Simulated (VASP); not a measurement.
# GaP: X-ray absorption with a core hole, part 2 of 2

Wanted: the near-edge structure of GaP. The cell is of the wurtzite type, one of the forms listed for this formula. The start is a computed cell from the Materials Project.

VASP 6.6.1, plane waves and PAW; the level of theory is named at each step.

So far. Step 2 (Relaxation): At LDA, with these data sets, the largest force is down to 0.0065 eV/Å.

## Step 4: L2,3 edge, Wyckoff site Ga b, full hole

This step: supercell core-hole method, LDA, full hole; plane waves and PAW (Ga_d, Ga_d, P) (VASP 6.6.1).

One core electron is taken from the first atom, which POSCAR lists as a species of its own, and NELECT stays that of the neutral valence shell, so the cell is charged against a background. NBANDS covers the range above the edge. The first density still holds the charge taken from the core, which is what the BRMIX lines of the log report.

File INCAR:

```
SYSTEM = GaP
PREC = Accurate
ENCUT = 400
EDIFF = 1E-06
NELM = 100
ISMEAR = 0
SIGMA = 0.05
LREAL = .FALSE.
ALGO = Normal
GGA = CA
NBANDS = 264
LWAVE = .FALSE.
LCHARG = .FALSE.
ICORELEVEL = 2
CLNT = 1
CLN = 2
CLL = 1
CLZ = 1
CH_LSPEC = .TRUE.
CH_NEDOS = 1500
CH_SIGMA = 0.5
NELECT = 144
```

File POSCAR:

```
GaP
1.0
    7.6834377600      0.0000000000      0.0000000000
   -3.8417188800      6.6540523000      0.0000000000
    0.0000000000      0.0000000000      6.3329327300
Ga Ga P
1 7 8
Direct
    0.1666666650      0.3333333350      0.0000544900
    0.1666666650      0.8333333350      0.0000544900
    0.6666666650      0.3333333350      0.0000544900
    0.6666666650      0.8333333350      0.0000544900
    0.3333333350      0.1666666650      0.5000544900
    0.3333333350      0.6666666650      0.5000544900
    0.8333333350      0.1666666650      0.5000544900
    0.8333333350      0.6666666650      0.5000544900
    0.1666666650      0.3333333350      0.3739455100
    0.1666666650      0.8333333350      0.3739455100
    0.6666666650      0.3333333350      0.3739455100
    0.6666666650      0.8333333350      0.3739455100
    0.3333333350      0.1666666650      0.8739455100
    0.3333333350      0.6666666650      0.8739455100
    0.8333333350      0.1666666650      0.8739455100
    0.8333333350      0.6666666650      0.8739455100
```

File KPOINTS:

```
Automatic mesh
0
Gamma
2 2 2
0 0 0
```

The projector-augmented-wave data sets are Ga_d, Ga_d and P (PBE family, release 64).

Launch:

```bash
mpirun -np 8 vasp_std
```

Output:

```text
[banner, memory and clock lines left out]
running    8 mpi-ranks, on    1 nodes
 distrk:  each k-point on    8 cores,    1 groups
 distr:  one band on    1 cores,    8 groups

 POSCAR found type information on POSCAR GaGaP
 POSCAR found :  3 types and      16 ions
 [... a notice as in an earlier step ...]

 [... a notice as in an earlier step ...]

 LDA part: xc-table for (Slater(with rela. corr.)+CA(PZ))
 , standard interpolation
 POSCAR, INCAR and KPOINTS ok, starting setup
 FFT: planning ... GRIDC
 FFT: planning ... GRID_SOFT
 FFT: planning ... GRID
 WAVECAR not read
 entering main loop
       N       E                     dE             d eps       ncg     rms          rms(c)
DAV:   1     0.670112814026E+03    0.67011E+03   -0.28011E+04  2432   0.720E+02
DAV:   2    -0.267641991133E+03   -0.93775E+03   -0.79233E+03  2112   0.207E+02
DAV:   3    -0.457836163196E+03   -0.19019E+03   -0.18177E+03  2872   0.738E+01
DAV:   4    -0.467052777553E+03   -0.92166E+01   -0.91345E+01  2400   0.157E+01
DAV:   5    -0.467312864165E+03   -0.26009E+00   -0.25994E+00  3256   0.262E+00BRMIX: very serious problems
 the old and the new charge density differ
 old charge density:   145.00000 new  143.99999
    0.101E+01
DAV:   6    -0.465181902162E+03    0.21310E+01   -0.32909E-01  3360   0.556E+00    0.602E+00
DAV:   7    -0.464752444348E+03    0.42946E+00   -0.30562E-01  2432   0.124E+00    0.227E+00
DAV:   8    -0.464715104619E+03    0.37340E-01   -0.10591E-01  2824   0.911E-01    0.512E-01
DAV:   9    -0.464715048990E+03    0.55629E-04   -0.17113E-02  2408   0.466E-01    0.161E-01
DAV:  10    -0.464715263403E+03   -0.21441E-03   -0.39597E-03  2888   0.182E-01    0.952E-02
DAV:  11    -0.464715340911E+03   -0.77508E-04   -0.46857E-04  2464   0.104E-01    0.196E-02
DAV:  12    -0.464715349751E+03   -0.88393E-05   -0.15330E-04  2680   0.433E-02    0.166E-02
DAV:  13    -0.464715356712E+03   -0.69615E-05   -0.71257E-05  2720   0.150E-02    0.937E-03
DAV:  14    -0.464715357039E+03   -0.32661E-06   -0.40632E-06  2184   0.875E-03
   1 F= -.46471536E+03 E0= -.46471536E+03  d E =-.557880E-11
 Starting Core_Hole_Spec
 Ending Core_Hole_Spec
```

The job ended after 61 s (8 MPI ranks of AMD EPYC 7R43, shared host; peak memory 0.96 GiB).

OUTCAR, selected parts (step 4):

```text
NELECT = 144

 ion  position               nearest neighbor table
   1  0.167  0.333  0.000-  15 2.36  14 2.36  13 2.36   9 2.37
   2  0.167  0.833  0.000-  16 2.36  13 2.36  14 2.36  10 2.37
   3  0.667  0.333  0.000-  13 2.36  16 2.36  15 2.36  11 2.37
   4  0.667  0.833  0.000-  14 2.36  15 2.36  16 2.36  12 2.37
   5  0.333  0.167  0.500-  11 2.36  10 2.36   9 2.36  13 2.37
   6  0.333  0.667  0.500-  12 2.36   9 2.36  10 2.36  14 2.37
   7  0.833  0.167  0.500-   9 2.36  12 2.36  11 2.36  15 2.37
   8  0.833  0.667  0.500-  10 2.36  11 2.36  12 2.36  16 2.37
   9  0.167  0.333  0.374-   7 2.36   6 2.36   5 2.36   1 2.37
  10  0.167  0.833  0.374-   8 2.36   5 2.36   6 2.36   2 2.37
  11  0.667  0.333  0.374-   5 2.36   8 2.36   7 2.36   3 2.37
  12  0.667  0.833  0.374-   6 2.36   7 2.36   8 2.36   4 2.37
  13  0.333  0.167  0.874-   3 2.36   2 2.36   1 2.36   5 2.37
  14  0.333  0.667  0.874-   4 2.36   1 2.36   2 2.36   6 2.37
  15  0.833  0.167  0.874-   1 2.36   4 2.36   3 2.36   7 2.37
  16  0.833  0.667  0.874-   2 2.36   3 2.36   4 2.36   8 2.37

 Found      4 irreducible k-points:

   k-points           NKPTS =      4   k-points in BZ     NKDIM =      4   number of bands    NBANDS=    264

 the core state eigenenergies are
   1-  1s -10353.7824  2s  -1329.5983  2p  -1175.3640  3s   -159.2705  3p   -109.6392

   2-  1s -10219.7010  2s  -1253.0955  2p  -1089.5628  3s   -138.8502  3p    -89.5716

   3-  1s -10219.7010  2s  -1253.0955  2p  -1089.5628  3s   -138.8502  3p    -89.5716

   4-  1s -10219.7010  2s  -1253.0955  2p  -1089.5628  3s   -138.8502  3p    -89.5716

   5-  1s -10219.6423  2s  -1253.0374  2p  -1089.5046  3s   -138.7921  3p    -89.5136

   6-  1s -10219.6423  2s  -1253.0374  2p  -1089.5046  3s   -138.7921  3p    -89.5136

   7-  1s -10219.6423  2s  -1253.0374  2p  -1089.5046  3s   -138.7921  3p    -89.5136

   8-  1s -10219.4260  2s  -1252.8209  2p  -1089.2881  3s   -138.5763  3p    -89.2978

   9-  1s  -2073.0814  2s   -163.3448  2p   -113.8080
  10-  1s  -2072.5975  2s   -162.8776  2p   -113.3392
  11-  1s  -2072.5975  2s   -162.8776  2p   -113.3392
  12-  1s  -2072.5975  2s   -162.8776  2p   -113.3392
  13-  1s  -2073.2170  2s   -163.4733  2p   -113.9372
  14-  1s  -2073.2170  2s   -163.4733  2p   -113.9372
  15-  1s  -2073.2170  2s   -163.4733  2p   -113.9372
  16-  1s  -2072.6314  2s   -162.9098  2p   -113.3716

 E-fermi :   4.8189

 k-point     1 :       0.0000    0.0000    0.0000
  band No.  band energies     occupation
    ...
     68       3.3660      2.00000
     69       3.3959      2.00000
     70       4.3080      2.00000
     71       4.5642      2.00000
     72       4.5642      2.00000
     73       5.0440      0.00000
     74       5.8669      0.00000
     75       5.8669      0.00000
     76       6.0040      0.00000
     77       6.1146      0.00000
    ...

 k-point     2 :       0.5000    0.0000    0.0000
  band No.  band energies     occupation
    ...
     68       2.5259      2.00000
     69       3.3100      2.00000
     70       3.5660      2.00000
     71       3.6844      2.00000
     72       4.0175      2.00000
     73       5.9297      0.00000
     74       6.5013      0.00000
     75       7.0192      0.00000
     76       7.0923      0.00000
     77       7.1042      0.00000
    ...

  Total      -14.4124617    -14.4124617    -16.8351269      0.0000000      0.0000000      0.0000000
  in kB      -71.3184810    -71.3184812    -83.3067734      0.0000000      0.0000000      0.0000000
  external PRESSURE =     -75.3145785 kB  Pullay stress =       0.0000000 kB

 POSITION                                       TOTAL-FORCE (eV/Angst)
 -----------------------------------------------------------------------------------
     -0.00000      2.21802      0.00035        -0.000000      0.000000      0.201852
     -1.92086      5.54504      0.00035        -0.377427     -0.217908      0.289334
      3.84172      2.21802      0.00035        -0.000000      0.435815      0.289334
      1.92086      5.54504      0.00035         0.377427     -0.217908      0.289334
      1.92086      1.10901      3.16681         0.190635     -0.110063     -0.319834
      0.00000      4.43603      3.16681         0.000000      0.220126     -0.319834
      5.76258      1.10901      3.16681        -0.190635     -0.110063     -0.319834
      3.84172      4.43603      3.16681        -0.000000      0.000000     -0.081684
     -0.00000      2.21802      2.36817        -0.000000      0.000000     -0.156796
     -1.92086      5.54504      2.36817         0.016477      0.009513      0.117038
      3.84172      2.21802      2.36817        -0.000000     -0.019026      0.117038
      1.92086      5.54504      2.36817        -0.016477      0.009513      0.117038
      1.92086      1.10901      5.53464        -0.173986      0.100451     -0.065586
      0.00000      4.43603      5.53464        -0.000000     -0.200902     -0.065586
      5.76258      1.10901      5.53464         0.173986      0.100451     -0.065586
      3.84172      4.43603      5.53464        -0.000000      0.000000     -0.026227
 -----------------------------------------------------------------------------------
    total drift:                               -0.000007      0.000006     -0.001579

  FREE ENERGIE OF THE ION-ELECTRON SYSTEM (eV)
  ---------------------------------------------------
  free  energy   TOTEN  =      -464.7153570387 eV

  energy  without entropy=     -464.7153570387  energy(sigma->0) =     -464.71535704

[... 7 parts as in an earlier step ...]

[... 2 further parts left out ...]
```

This step gave:

| Property | Result |
| --- | --- |
| free energy (TOTEN) | -464.7154 eV |
| Fermi energy | 4.819 eV |

The imaginary dielectric function times 10^5 has structure finer than the step of the table below, so its rows give means over 1 eV, whole bins alone (the curve runs from 1099 to 1144 eV). Peaks (eV: height): xx 1109.5: 1.47, 1115.5: 2.05, 1119.2: 1.67, 1122.5: 2.43, 1125.1: 2.28, 1129.5: 2.42, 1133.7: 1.82; zz 1112.3: 1.40, 1115.5: 2.05, 1119.4: 1.63, 1125.0: 2.62, 1130.5: 2.14, 1134.0: 2.13, 1137.2: 1.53.

Smoothed further by a Gaussian, to a width of roughly 1 to 1.2 eV in all; heights scale with one over the cell volume; the energy axis is the program's own, and the fall at its high end is where NBANDS ends. The imaginary dielectric function times 10^5 by photon energy; means over each step:

| photon energy (eV) | xx | zz |
| --- | --- | --- |
| 1101 | 1.4e-4 | 1.3e-4 |
| 1102 | 0.0121 | 0.0145 |
| 1103 | 0.143 | 0.235 |
| 1104 | 0.706 | 0.798 |
| 1105 | 1.28 | 1.04 |
| 1106 | 0.988 | 0.912 |
| 1107 | 0.924 | 1.23 |
| 1108 | 1.08 | 1.06 |
| 1109 | 1.29 | 1.23 |
| 1110 | 1.28 | 1.01 |
| 1111 | 0.882 | 0.955 |
| 1112 | 0.941 | 1.27 |
| 1113 | 1.20 | 1.06 |
| 1114 | 0.795 | 0.813 |
| 1115 | 1.59 | 1.69 |
| 1116 | 1.87 | 1.73 |
| 1117 | 1.61 | 1.47 |
| 1118 | 1.05 | 1.07 |
| 1119 | 1.54 | 1.44 |
| 1120 | 1.12 | 1.40 |
| 1121 | 1.10 | 1.35 |
| 1122 | 2.05 | 1.68 |
| 1123 | 2.15 | 1.78 |
| 1124 | 1.82 | 1.95 |
| 1125 | 2.22 | 2.54 |
| 1126 | 1.92 | 2.11 |
| 1127 | 1.38 | 1.51 |
| 1128 | 1.36 | 1.60 |
| 1129 | 2.18 | 1.85 |
| 1130 | 2.24 | 2.01 |
| 1131 | 1.85 | 1.81 |
| 1132 | 1.51 | 1.14 |
| 1133 | 1.69 | 1.67 |
| 1134 | 1.73 | 2.05 |
| 1135 | 1.40 | 1.48 |
| 1136 | 1.17 | 0.982 |
| 1137 | 0.887 | 1.37 |
| 1138 | 0.725 | 0.808 |
| 1139 | 0.195 | 0.119 |
| 1140 | 0.00443 | 0.00189 |
| 1141 | 3.8e-6 | 0 |

The smoothed xx curve reaches a tenth of its top at about 1103 eV.

## Step 5: L2,3 edge, Wyckoff site Ga b, no hole

This step: supercell core-hole method, LDA, no hole; plane waves and PAW (Ga_d, Ga_d, P) (VASP 6.6.1).

With CLZ = 0 the final states feel no hole, which shows what the hole does. NBANDS covers the range above the edge.

INCAR: that of step 4 with these lines changed.

```diff
@@ -17,3 +17,3 @@
 CLL = 1
-CLZ = 1
+CLZ = 0
 CH_LSPEC = .TRUE.
@@ -21,2 +21 @@
 CH_SIGMA = 0.5
-NELECT = 144
```

POSCAR is that of step 4.

KPOINTS is that of step 4.

Launch:

```bash
mpirun -np 8 vasp_std
```

Output:

```text
[... set-up lines as in an earlier step ...]
 entering main loop
       N       E                     dE             d eps       ncg     rms          rms(c)
DAV:   1     0.104030241935E+04    0.10403E+04   -0.27707E+04  2432   0.696E+02
DAV:   2     0.111600689788E+03   -0.92870E+03   -0.78053E+03  2112   0.197E+02
DAV:   3    -0.761086233873E+02   -0.18771E+03   -0.17918E+03  2856   0.725E+01
DAV:   4    -0.856912972212E+02   -0.95827E+01   -0.94899E+01  2392   0.156E+01
DAV:   5    -0.859527480207E+02   -0.26145E+00   -0.26129E+00  3288   0.263E+00    0.998E+00
DAV:   6    -0.836216915950E+02    0.23311E+01   -0.35828E-01  3368   0.591E+00    0.596E+00
DAV:   7    -0.832417670248E+02    0.37992E+00   -0.34312E-01  2440   0.111E+00    0.234E+00
DAV:   8    -0.832082138670E+02    0.33553E-01   -0.10540E-01  2640   0.890E-01    0.482E-01
DAV:   9    -0.832079667906E+02    0.24708E-03   -0.15353E-02  2480   0.466E-01    0.166E-01
DAV:  10    -0.832078830835E+02    0.83707E-04   -0.30812E-03  2712   0.138E-01    0.832E-02
DAV:  11    -0.832079768905E+02   -0.93807E-04   -0.47319E-04  2568   0.633E-02    0.518E-02
DAV:  12    -0.832079671106E+02    0.97799E-05   -0.50019E-05  2616   0.412E-02    0.258E-02
DAV:  13    -0.832079683491E+02   -0.12385E-05   -0.28590E-05  3760   0.122E-02    0.596E-03
DAV:  14    -0.832079682612E+02    0.87832E-07   -0.13576E-06  2360   0.478E-03
   1 F= -.83207968E+02 E0= -.83207968E+02  d E =-.262917E-16
 Starting Core_Hole_Spec
 Ending Core_Hole_Spec
```

It took 67 s on 8 MPI ranks; peak memory 1 GiB.

Parts of OUTCAR (step 5):

```text
   NELECT =     144.0000    total number of electrons

 the core state eigenenergies are
   1-  1s -10219.7174  2s  -1253.1278  2p  -1089.5929  3s   -138.9085  3p    -89.6314

   2-  1s -10219.7175  2s  -1253.1280  2p  -1089.5931  3s   -138.9085  3p    -89.6315

   3-  1s -10219.7175  2s  -1253.1280  2p  -1089.5931  3s   -138.9085  3p    -89.6315

   4-  1s -10219.7175  2s  -1253.1280  2p  -1089.5931  3s   -138.9085  3p    -89.6315

   5-  1s -10219.7175  2s  -1253.1279  2p  -1089.5930  3s   -138.9085  3p    -89.6315

   6-  1s -10219.7175  2s  -1253.1279  2p  -1089.5930  3s   -138.9085  3p    -89.6315

   7-  1s -10219.7175  2s  -1253.1279  2p  -1089.5930  3s   -138.9085  3p    -89.6315

   8-  1s -10219.7175  2s  -1253.1280  2p  -1089.5931  3s   -138.9086  3p    -89.6315

   9-  1s  -2072.7180  2s   -163.0545  2p   -113.5115
  10-  1s  -2072.7180  2s   -163.0545  2p   -113.5115
  11-  1s  -2072.7180  2s   -163.0545  2p   -113.5115
  12-  1s  -2072.7180  2s   -163.0545  2p   -113.5115
  13-  1s  -2072.7180  2s   -163.0545  2p   -113.5115
  14-  1s  -2072.7180  2s   -163.0545  2p   -113.5115
  15-  1s  -2072.7180  2s   -163.0545  2p   -113.5115
  16-  1s  -2072.7180  2s   -163.0545  2p   -113.5115

 E-fermi :   4.8445

 k-point     1 :       0.0000    0.0000    0.0000
  band No.  band energies     occupation
    ...
     68       3.3253      2.00000
     69       3.3253      2.00000
     70       4.3641      2.00000
     71       4.5563      2.00000
     72       4.5563      2.00000
     73       5.7479      0.00000
     74       5.9136      0.00000
     75       5.9136      0.00000
     76       5.9136      0.00000
     77       6.2021      0.00000
    ...

  Total       -4.4081391     -4.4081391     -6.6657580      0.0000000     -0.0000000     -0.0000000
  in kB      -21.8131913    -21.8131914    -32.9847703      0.0000000     -0.0000000     -0.0000000
  external PRESSURE =     -25.5370510 kB  Pullay stress =       0.0000000 kB

 POSITION                                       TOTAL-FORCE (eV/Angst)
 -----------------------------------------------------------------------------------
     -0.00000      2.21802      0.00035        -0.000000      0.000000     -0.000544
     -1.92086      5.54504      0.00035         0.000010      0.000006     -0.000542
      3.84172      2.21802      0.00035         0.000000     -0.000012     -0.000542
      1.92086      5.54504      0.00035        -0.000010      0.000006     -0.000542
      1.92086      1.10901      3.16681        -0.000008      0.000005     -0.000534
      0.00000      4.43603      3.16681         0.000000     -0.000009     -0.000534
      5.76258      1.10901      3.16681         0.000008      0.000005     -0.000534
      3.84172      4.43603      3.16681         0.000000     -0.000000     -0.000527
     -0.00000      2.21802      2.36817        -0.000000      0.000000      0.000536
     -1.92086      5.54504      2.36817         0.000002      0.000001      0.000541
      3.84172      2.21802      2.36817        -0.000000     -0.000003      0.000541
      1.92086      5.54504      2.36817        -0.000002      0.000001      0.000541
      1.92086      1.10901      5.53464        -0.000004      0.000002      0.000535
      0.00000      4.43603      5.53464        -0.000000     -0.000004      0.000535
      5.76258      1.10901      5.53464         0.000004      0.000002      0.000535
      3.84172      4.43603      5.53464         0.000000     -0.000000      0.000532
 -----------------------------------------------------------------------------------
    total drift:                               -0.000010      0.000008     -0.000996

  FREE ENERGIE OF THE ION-ELECTRON SYSTEM (eV)
  ---------------------------------------------------
  free  energy   TOTEN  =       -83.2079682612 eV

  energy  without entropy=      -83.2079682612  energy(sigma->0) =      -83.20796826

[... 9 parts as in an earlier step ...]

[... 4 further parts left out ...]
```

Numbers from this step:

```
free energy (TOTEN) : -83.2080 eV
Fermi energy        : 4.845 eV
pressure            : -2.554 GPa
```

The imaginary dielectric function times 10^5 has structure finer than the step of the table below, so its rows give means over 1 eV, whole bins alone (the curve runs from 1101 to 1145 eV). Peaks (eV: height): xx 1109.7: 3.26, 1117.1: 3.52, 1119.4: 2.59, 1122.8: 3.69, 1126.1: 3.90, 1130.2: 3.75, 1133.8: 3.23; zz 1109.4: 2.99, 1112.7: 2.71, 1116.0: 3.54, 1119.5: 2.86, 1126.2: 4.06, 1129.5: 3.51, 1134.2: 3.37.

Smoothed further by a Gaussian, to a width of roughly 1 to 1.2 eV in all; heights scale with one over the cell volume; the energy axis is the program's own, and the fall at its high end is where NBANDS ends. The imaginary dielectric function times 10^5 by photon energy; means over each step:

| photon energy (eV) | xx | zz |
| --- | --- | --- |
| 1102 | 1.3e-5 | 2.9e-5 |
| 1103 | 0.0105 | 0.0138 |
| 1104 | 0.389 | 0.373 |
| 1105 | 1.64 | 1.64 |
| 1106 | 2.05 | 2.01 |
| 1107 | 1.73 | 1.68 |
| 1108 | 2.19 | 2.45 |
| 1109 | 2.52 | 2.65 |
| 1110 | 3.06 | 2.63 |
| 1111 | 2.26 | 2.14 |
| 1112 | 1.68 | 2.20 |
| 1113 | 2.36 | 2.35 |
| 1114 | 1.34 | 1.30 |
| 1115 | 2.13 | 2.06 |
| 1116 | 3.20 | 3.33 |
| 1117 | 3.32 | 2.72 |
| 1118 | 2.07 | 1.97 |
| 1119 | 2.23 | 2.34 |
| 1120 | 2.03 | 2.50 |
| 1121 | 1.68 | 2.21 |
| 1122 | 2.69 | 2.59 |
| 1123 | 3.54 | 2.72 |
| 1124 | 3.17 | 2.65 |
| 1125 | 3.25 | 3.66 |
| 1126 | 3.72 | 3.91 |
| 1127 | 2.50 | 2.89 |
| 1128 | 1.93 | 2.36 |
| 1129 | 2.78 | 3.01 |
| 1130 | 3.67 | 3.37 |
| 1131 | 3.33 | 3.10 |
| 1132 | 2.61 | 2.19 |
| 1133 | 2.91 | 2.46 |
| 1134 | 3.10 | 3.23 |
| 1135 | 2.42 | 2.94 |
| 1136 | 2.01 | 1.71 |
| 1137 | 1.20 | 1.66 |
| 1138 | 0.771 | 1.15 |
| 1139 | 0.178 | 0.219 |
| 1140 | 0.00438 | 0.00605 |
| 1141 | 4.6e-6 | 7.2e-6 |

The smoothed xx curve reaches a tenth of its top at about 1104 eV.

## Step 6: Summary

This step: supercell core-hole method, LDA; plane waves and PAW (VASP 6.6.1).

No new run; the numbers come from the runs before.

Core-hole runs:

| site | hole | cost (core minutes) |
| --- | --- | --- |
| Ga b | full hole | 8.13 |
| Ga b | no hole | 8.93 |

## Step 7: Outcome

| Property | Result |
| --- | --- |
| L2,3 edge of Ga b, full hole | xx reaches a tenth of its top at 1103.4 eV on the program's axis; share within the next 5 eV of the next 20 eV: 19 % |
| L2,3 edge of Ga b, no hole | xx reaches a tenth of its top at 1104.1 eV on the program's axis; share within the next 5 eV of the next 20 eV: 20 % |

The Ga L2,3 edge, for light polarised along x, reaches a tenth of its top at 1103.4 eV on the program's axis. That mark passes over any weaker pre-edge, and only dipole transitions enter. In the charged run (full hole) weight just under or at the onset may be a state bound to the hole or the highest filled band counted as a final state; this wasn't checked, so onset and share of that run are in doubt. Share of the first 20 eV of absorption that lies within 5 eV of the onset: 20 % with no hole and 19 % with full hole. Measured from each run's own onset, the share hardly changes. One site of the element was run (Wyckoff letter b). With 16 atoms and a 2×2×2 mesh the peak shapes still carry the imprint of the mesh, and the holes are close enough to feel one another. The fall at the high end is where NBANDS ends. The method knows neither the spin-orbit splitting of the core shell nor multiplets, so the measured edge has more structure; for so heavy an atom the two spin-orbit partners are separate edges, far apart. The other core electrons stay frozen, so neither the program's energy axis nor the change of TOTEN is an excitation energy; spectra are aligned at the onset when set beside measurement. Not tabulated here, as repeats of values shown or as unfit to read for their mesh, reference level or band range: gaps (L2,3 edge, relaxation, supercell without a hole); pressures of a box with vacuum or a charge (L2,3 edge); core levels (L2,3 edge).

[Lines on the potential files, build, host, timing and source positions are cut from VASP's logs without a mark.]

[Logs are printed without paths, hosts, clocks, repeated set-up lines and the standing remarks that a program may print on its own settings, such as how far it seeks lower states.]

[Hosts, paths, dates, database ids (printed as entryN), source tags and the programs' standing remarks are cut or masked in the printed files.]
